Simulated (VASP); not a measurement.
# CrHgF6 (R-3) in VASP: single point with PBEsol+U

Aim: the single point of CrHgF6 with PBEsol+U.

All numbers are computed with VASP 6.6.1; they aren't measurements. Logs are shortened: lines on timing, memory, paths and dates and some standing lists are left out, and cuts for length are marked.

**1. The structure**

The structure is trigonal, space group R-3 (No. 148). Conventional cell: a = 5.128 Å, b = 5.128 Å, c = 14.265 Å, α = 90.00°, β = 90.00°, γ = 120.00°. Around Cr (site symmetry -3) lie 6 F at 1.89 Å. Around Hg (site symmetry -3) lie 6 F at 2.23 Å. Around F (site symmetry 1) lie 1 Cr at 1.89 Å.

**2. Single point, PBEsol+U, collinear spin, typed start**

File INCAR:

```
SYSTEM = CrHgF6
PREC = Accurate
ENCUT = 520
EDIFF = 1E-6
ISMEAR = 0
SIGMA = 0.05
LREAL = .False.
LASPH = .True.
NELM = 150
ALGO = Normal
ISIF = 2
LWAVE = .False.
LCHARG = .False.
ISPIN = 2
MAGMOM = 2 0 0 0 0 0 0 0
LORBIT = 11
LMAXMIX = 4
LDAU = .True.
LDAUTYPE = 2
LDAUL = 2 -1 -1
LDAUU = 8 0 0
LDAUJ = 0 0 0
LDAUPRINT = 1
GGA = PS
NBANDS = 47
```

File KPOINTS:

```
Automatic mesh
0
Gamma
  5 5 5
  0 0 0
```

File POSCAR:

```
CrHgF6
1.0
    2.5640000000      1.4803260900      4.7549993100
   -2.5640000000      1.4803260900      4.7549993100
    0.0000000000     -2.9606521800      4.7549993100
Cr Hg F
1 1 6
Direct
    0.0000000000      0.0000000000      0.0000000000
    0.5000000000      0.5000000000      0.5000000000
    0.3815000000      0.7615000000      0.0715000000
    0.7615000000      0.0715000000      0.3815000000
    0.0715000000      0.3815000000      0.7615000000
    0.6185000000      0.2385000000      0.9285000000
    0.2385000000      0.9285000000      0.6185000000
    0.9285000000      0.6185000000      0.2385000000
```

Potentials or basis: VASP PAW PBE potentials, release 64 (Cr_pv, Hg, F).

The run is started by

```bash
cat potpaw_PBE.64/Cr_pv/POTCAR potpaw_PBE.64/Hg/POTCAR potpaw_PBE.64/F/POTCAR > POTCAR
mpirun -np 1 vasp_std > vasp.out
```

OUTCAR:

```text
SYSTEM = CrHgF6
   PREC = Accurate
   ENCUT = 520
   EDIFF = 1E-6
   ISMEAR = 0
   LREAL = .False.
   LASPH = .True.
   NELM = 150
   ISIF = 2
   ISPIN = 2
   LORBIT = 11
   GGA = PS

 ion  position               nearest neighbor table
   1  0.000  0.000  0.000-   4 1.89   5 1.89   7 1.89   8 1.89   3 1.89   6 1.89
   2  0.500  0.500  0.500-   5 2.23   8 2.23   6 2.23   3 2.23   7 2.23   4 2.23
   3  0.382  0.761  0.072-   1 1.89   2 2.23
   4  0.761  0.072  0.382-   1 1.89   2 2.23
   5  0.072  0.382  0.761-   1 1.89   2 2.23
   6  0.618  0.239  0.928-   1 1.89   2 2.23
   7  0.239  0.928  0.618-   1 1.89   2 2.23
   8  0.928  0.618  0.239-   1 1.89   2 2.23

  LATTYP: Found a trigonal (rhomboedric) cell.
 ALAT       =     5.6013819519
 COS(alpha) =     0.5809405276

  Lattice vectors:

 A1 = (   2.5640000000,   1.4803260900,   4.7549993100)
 A2 = (  -2.5640000000,   1.4803260900,   4.7549993100)
 A3 = (   0.0000000000,  -2.9606521800,   4.7549993100)

Analysis of symmetry for initial positions (statically):
=====================================================================
 Subroutine PRICEL returns:
 Original cell was already a primitive cell.

 Routine SETGRP: Setting up the symmetry group for a
 trigonal (rhombohedral) supercell.

 Subroutine GETGRP returns: Found  6 space group operations
 (whereof  6 operations were pure point group operations)
 out of a pool of 12 trial point group operations.

The static configuration has the point symmetry S_6 .

Analysis of symmetry for dynamics (positions and initial velocities):
=====================================================================
 Subroutine PRICEL returns:
 Original cell was already a primitive cell.

 Routine SETGRP: Setting up the symmetry group for a
 trigonal (rhombohedral) supercell.

 Subroutine GETGRP returns: Found  6 space group operations
 (whereof  6 operations were pure point group operations)
 out of a pool of 12 trial point group operations.

The dynamic configuration has the point symmetry S_6 .

Analysis of structural, dynamic, and magnetic symmetry:
=====================================================================
 Subroutine PRICEL returns:
 Original cell was already a primitive cell.

 Routine SETGRP: Setting up the symmetry group for a
 trigonal (rhombohedral) supercell.

 Subroutine GETGRP returns: Found  6 space group operations
 (whereof  6 operations were pure point group operations)
 out of a pool of 12 trial point group operations.

The overall configuration has the point symmetry S_6 .

 Subroutine INISYM returns: Found  6 space group operations
 (whereof  6 operations are pure point group operations),
 and found     1 'primitive' translations

----------------------------------------------------------------------------------------

                                     Primitive cell

  volume of cell :     108.2872

  direct lattice vectors                    reciprocal lattice vectors
     2.564000000  1.480326090  4.754999310     0.195007800  0.112587806  0.070101658
    -2.564000000  1.480326090  4.754999310    -0.195007800  0.112587806  0.070101658
     0.000000000 -2.960652180  4.754999310     0.000000000 -0.225175612  0.070101658

  length of vectors
     5.601381952  5.601381952  5.601381952     0.235835321  0.235835321  0.235835321

  position of ions in fractional coordinates (direct lattice)
     0.000000000  0.000000000  0.000000000
     0.500000000  0.500000000  0.500000000
     0.381500000  0.761500000  0.071500000
     0.761500000  0.071500000  0.381500000
     0.071500000  0.381500000  0.761500000
     0.618500000  0.238500000  0.928500000
     0.238500000  0.928500000  0.618500000
     0.928500000  0.618500000  0.238500000

[... 110 lines left out ...]
   LHFCALC =     F    Hartree Fock is set to
   AEXX    =    0.0000 exact exchange contribution
   IVDW    =     0    specifies the selected vdW correction
   LEPSILON=     F    determine dielectric tensor
   LRPA    =     F    only Hartree local field effects (RPA)
 spin polarized calculation
 Gauss-broadening in eV      SIGMA  =   0.05
  energy-cutoff  :      520.00
  volume of cell :      108.29
 maximum number of plane-waves:      2951
 NGX is ok and might be reduce to    42
   NGX = 21   NGY = 21   NGZ = 21

atom =   1  type =  1  l = 2

 onsite density matrix

spin component  1

  0.7058  0.2879  0.0000  0.0168  0.0000
  0.2879  0.6940 -0.0000 -0.0000  0.0168
  0.0000 -0.0000  0.1606  0.0000 -0.0000
  0.0168 -0.0000  0.0000  0.6940 -0.2879
  0.0000  0.0168 -0.0000 -0.2879  0.7058

spin component  2

  0.1361 -0.0962 -0.0000 -0.0042 -0.0000
 -0.0962  0.1949  0.0000  0.0000 -0.0042
 -0.0000  0.0000  0.0851 -0.0000 -0.0000
 -0.0042  0.0000 -0.0000  0.1949  0.0962
 -0.0000 -0.0042 -0.0000  0.0962  0.1361

 occupancies and eigenvectors

  o =  0.0649  v =  0.0000  0.0000  0.0000  0.0000  0.0000 -0.8029 -0.5951 -0.0000 -0.0000 -0.0348      0.0000  0.0000  0.0000  0.0000  0.0000  0.0000  0.0000  0.0000  0.0000  0.0000
  o =  0.0649  v =  0.0000  0.0000  0.0000  0.0000  0.0000 -0.0348  0.0000  0.0000 -0.5951  0.8029      0.0000  0.0000  0.0000  0.0000  0.0000  0.0000  0.0000  0.0000  0.0000  0.0000
  o =  0.0851  v =  0.0000  0.0000  0.0000  0.0000  0.0000 -0.0000 -0.0000  1.0000  0.0000 -0.0000      0.0000  0.0000  0.0000  0.0000  0.0000  0.0000  0.0000  0.0000  0.0000  0.0000
  o =  0.1606  v =  0.0000 -0.0000  1.0000  0.0000  0.0000  0.0000  0.0000  0.0000  0.0000  0.0000      0.0000  0.0000  0.0000  0.0000  0.0000  0.0000  0.0000  0.0000  0.0000  0.0000
  o =  0.2662  v =  0.0000  0.0000  0.0000  0.0000  0.0000 -0.5945  0.8037  0.0000 -0.0000 -0.0258      0.0000  0.0000  0.0000  0.0000  0.0000  0.0000  0.0000  0.0000  0.0000  0.0000
  o =  0.2662  v =  0.0000  0.0000  0.0000  0.0000  0.0000  0.0258 -0.0000  0.0000 -0.8037 -0.5945      0.0000  0.0000  0.0000  0.0000  0.0000  0.0000  0.0000  0.0000  0.0000  0.0000
  o =  0.4114  v =  0.6987 -0.7143 -0.0000 -0.0000  0.0409  0.0000  0.0000  0.0000  0.0000  0.0000      0.0000  0.0000  0.0000  0.0000  0.0000  0.0000  0.0000  0.0000  0.0000  0.0000
  o =  0.4114  v =  0.0409  0.0000  0.0000 -0.7143 -0.6987  0.0000  0.0000  0.0000  0.0000  0.0000      0.0000  0.0000  0.0000  0.0000  0.0000  0.0000  0.0000  0.0000  0.0000  0.0000
  o =  0.9884  v = -0.7131 -0.6999  0.0000 -0.0000 -0.0417  0.0000  0.0000  0.0000  0.0000  0.0000      0.0000  0.0000  0.0000  0.0000  0.0000  0.0000  0.0000  0.0000  0.0000  0.0000
  o =  0.9884  v =  0.0417 -0.0000  0.0000  0.6999 -0.7131  0.0000  0.0000  0.0000  0.0000  0.0000      0.0000  0.0000  0.0000  0.0000  0.0000  0.0000  0.0000  0.0000  0.0000  0.0000

 number of electron      66.0000008 magnetization       2.0000024

 Free energy of the ion-electron system (eV)
  ---------------------------------------------------
  ext. energy  EPLUGINS =         0.00000000
  ---------------------------------------------------
  free energy    TOTEN  =       -32.85129097 eV

  energy without entropy =      -32.85129097  energy(sigma->0) =      -32.85129097

 E-fermi :  -1.0077     XC(G=0):  -9.7992

 val. band max:       -1.3570860568   @ k =   0.4000   0.0000   0.0000
 cond. band min:       0.4399109721   @ k =   0.0000   0.0000   0.0000
 fundamental gap:      1.7969970290
 Fermi energy:        -1.0076751156

 spin component 1

 k-point     1 :       0.0000    0.0000    0.0000
  band No.  band energies     occupation
      1     -47.0050      1.00000
      2     -46.5577      1.00000
      3     -46.5577      1.00000
      4     -22.8742      1.00000
      5     -22.2305      1.00000
      6     -22.2305      1.00000
[... 1093 lines left out ...]
     44      12.3246      0.00000
     45      13.4976      0.00000
 Fermi energy:        -1.0076751156

 spin component 2

 k-point     1 :       0.0000    0.0000    0.0000
  band No.  band energies     occupation
      1     -45.0240      1.00000
      2     -44.0176      1.00000
      3     -44.0176      1.00000
      4     -22.9234      1.00000
      5     -22.2520      1.00000
      6     -22.2520      1.00000
[... 1093 lines left out ...]
     44      12.4387      0.00000
     45      13.6281      0.00000
 [bands above 45 left out]

------------------------ aborting loop because EDIFF is reached ----------------------------------------

  FORCE on cell =-STRESS in cart. coord.  units (eV):
  Direction    XX          YY          ZZ          XY          YZ          ZX
  --------------------------------------------------------------------------------------
  -------------------------------------------------------------------------------------
  Total       -0.3120641     -0.3120641      2.4213980      0.0000074      0.0000000      0.0000000
  in kB       -4.6171843     -4.6171843     35.8261094      0.0001096      0.0000000      0.0000000
  external PRESSURE =       8.8639136 kB  Pullay stress =       0.0000000 kB

 VOLUME and BASIS-vectors are now :
 -----------------------------------------------------------------------------
  energy-cutoff  :      520.00
  volume of cell :      108.29
      direct lattice vectors                 reciprocal lattice vectors
     2.564000000  1.480326090  4.754999310     0.195007800  0.112587806  0.070101658
    -2.564000000  1.480326090  4.754999310    -0.195007800  0.112587806  0.070101658
     0.000000000 -2.960652180  4.754999310     0.000000000 -0.225175612  0.070101658

 POSITION                                       TOTAL-FORCE (eV/Angst)
 -----------------------------------------------------------------------------------
      0.00000      0.00000      0.00000         0.000000      0.000000     -0.000000
      0.00000      0.00000      7.13250        -0.000000      0.000000     -0.000000
     -0.97432      1.48033      5.77495        -0.883558      0.313928     -0.239808
      1.76916      0.10362      5.77495         0.713649      0.608219     -0.239808
     -0.79484     -1.58395      5.77495         0.169909     -0.922148     -0.239808
      0.97432     -1.48033      8.49005         0.883558     -0.313928      0.239808
     -1.76916     -0.10362      8.49005        -0.713649     -0.608219      0.239808
      0.79484      1.58395      8.49005        -0.169909      0.922148      0.239808
 -----------------------------------------------------------------------------------
    total drift:                               -0.000000     -0.000000      0.000000

  FREE ENERGIE OF THE ION-ELECTRON SYSTEM (eV)
  ---------------------------------------------------
  free  energy   TOTEN  =       -32.8512909726 eV

  energy  without entropy=      -32.8512909726  energy(sigma->0) =      -32.85129097

 total charge

# of ion       s       p       d       tot
------------------------------------------
    1        0.350   6.418   3.678  10.446
    2        0.393   0.279   9.591  10.263
    3        1.741   4.315   0.000   6.056
    4        1.741   4.315   0.000   6.056
    5        1.741   4.315   0.000   6.056
    6        1.741   4.315   0.000   6.056
    7        1.741   4.315   0.000   6.056
    8        1.741   4.315   0.000   6.056
--------------------------------------------------
tot         11.189  32.585  13.269  57.044

 magnetization (x)

# of ion       s       p       d       tot
------------------------------------------
    1        0.016   0.024   2.210   2.249
    2        0.005   0.000  -0.024  -0.019
    3        0.000  -0.040   0.000  -0.040
    4        0.000  -0.040   0.000  -0.040
    5        0.000  -0.040   0.000  -0.040
    6        0.000  -0.040   0.000  -0.040
    7        0.000  -0.040   0.000  -0.040
    8        0.000  -0.040   0.000  -0.040
--------------------------------------------------
tot          0.021  -0.217   2.186   1.990
```

It took 17 min on 1 thread of Intel Xeon Platinum 8259CL at 2.50GHz (Skylake/Cascade Lake), shared host; peak memory 0.45 GiB.

Results:

- Free energy: -32.8513 eV
- Pressure: 0.9 GPa
- Largest force: 0.968 eV/Å
- Band gap on the k mesh: 1.80 eV, indirect (least direct gap 1.86 eV)
- Net moment: 2.00 μB per cell
- Site moments: Cr +2.25; Hg -0.02; F -0.04 μB
- Valence electrons inside the program's atomic spheres: Cr 10.45; Hg 10.26; F 6.06

Forces on the atoms (eV/Å):
```
Cr   0.000  0.000  0.000
Hg   0.000  0.000  0.000
F   -0.884  0.314 -0.240
F    0.714  0.608 -0.240
F    0.170 -0.922 -0.240
F    0.884 -0.314  0.240
F   -0.714 -0.608  0.240
F   -0.170  0.922  0.240
```

Levels at points of the mesh, in eV from the valence-band top:
Spin up:
```csv
k point,band 30,band 31,band 32,band 33,band 34,band 35,band 36,band 37,band 38,band 39
"(0.00, 0.00, 0.00)",-1.37,-1.37,-1.37,-0.22,-0.22,1.80,3.14,3.14,3.60,3.71
```
Spin down:
```csv
k point,band 29,band 30,band 31,band 32,band 33,band 34,band 35,band 36
"(0.00, 0.00, 0.00)",-1.42,-1.42,-0.40,-0.40,3.53,3.92,4.97,4.97
```

Eigenvalues of the final occupation matrices:
| site | spin | trace | eigenvalues |
| --- | --- | --- | --- |
| site 1 d | 1 | 2.96 | 0.16 0.41 0.41 0.99 0.99 |
| site 1 d | 2 | 0.75 | 0.06 0.06 0.09 0.27 0.27 |

Caveat: the PAW data sets were made with another functional, which shifts forces and pressure a little; spin-orbit coupling is left out, which moves the levels of the heavy elements; an odd mesh through Γ misses points on the zone boundary, where band edges often lie; a cell with one magnetic atom can't hold antiferromagnetic order, which such compounds often take. The state reached can hang on the start; a lower one may exist.
